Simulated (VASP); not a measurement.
BeSi2:

```
CELL_PARAMETERS angstrom
1.64250 0.94830 4.58727
-1.64250 0.94830 4.58727
0.00000 -1.89659 4.58727
ATOMIC_POSITIONS crystal
Be 0.00000 0.00000 0.00000
Si 0.80548 0.80548 0.80548
Si 0.19452 0.19452 0.19452
```

The cell comes from a database or a generator and needn't be the stable form of this composition.

The cell isn't the ideal one: Ca replaced by Be, lengths x 0.879, strained and moved within the space group.

Base run:

```yaml
Program: VASP 6.6.1
Functional: PBEsol
Potentials_or_basis: VASP PAW PBE potentials, release 64 (Be, Si)
Cutoff: 520 eV
k_mesh: 15 × 15 × 15
Occupations: gaussian, width 0.1 eV
Spin: no spin polarisation
```

Its results: band gap on the k mesh none (metal or under the smearing width); pressure 30.2 GPa; largest force 5.013 eV/Å.

**Question.** The run is repeated on the same cell with these changes: k mesh from 15 × 15 × 15 to 6 × 6 × 6. What comes out?

**Answer.** Band gap on the k mesh none (metal or under the smearing width); pressure 30.6 GPa; largest force 4.938 eV/Å.

Caveats: some runs use coarse meshes; so large a pressure means that the cell lies far from this level's equilibrium, or that cutoff or potentials fall short; the potentials were made for another functional, which shifts forces and pressure.

Of two timed runs behind this (PBEsol single point; inputs of 3 atoms), the shorter needed 16 s of wall time and the longer 2.5 min, on one MPI rank of Intel Xeon 6975P-C (Granite Rapids). Launch command: `mpirun -np 1 vasp_std > vasp.out`. The hosts were shared with other jobs, which can slow a run.
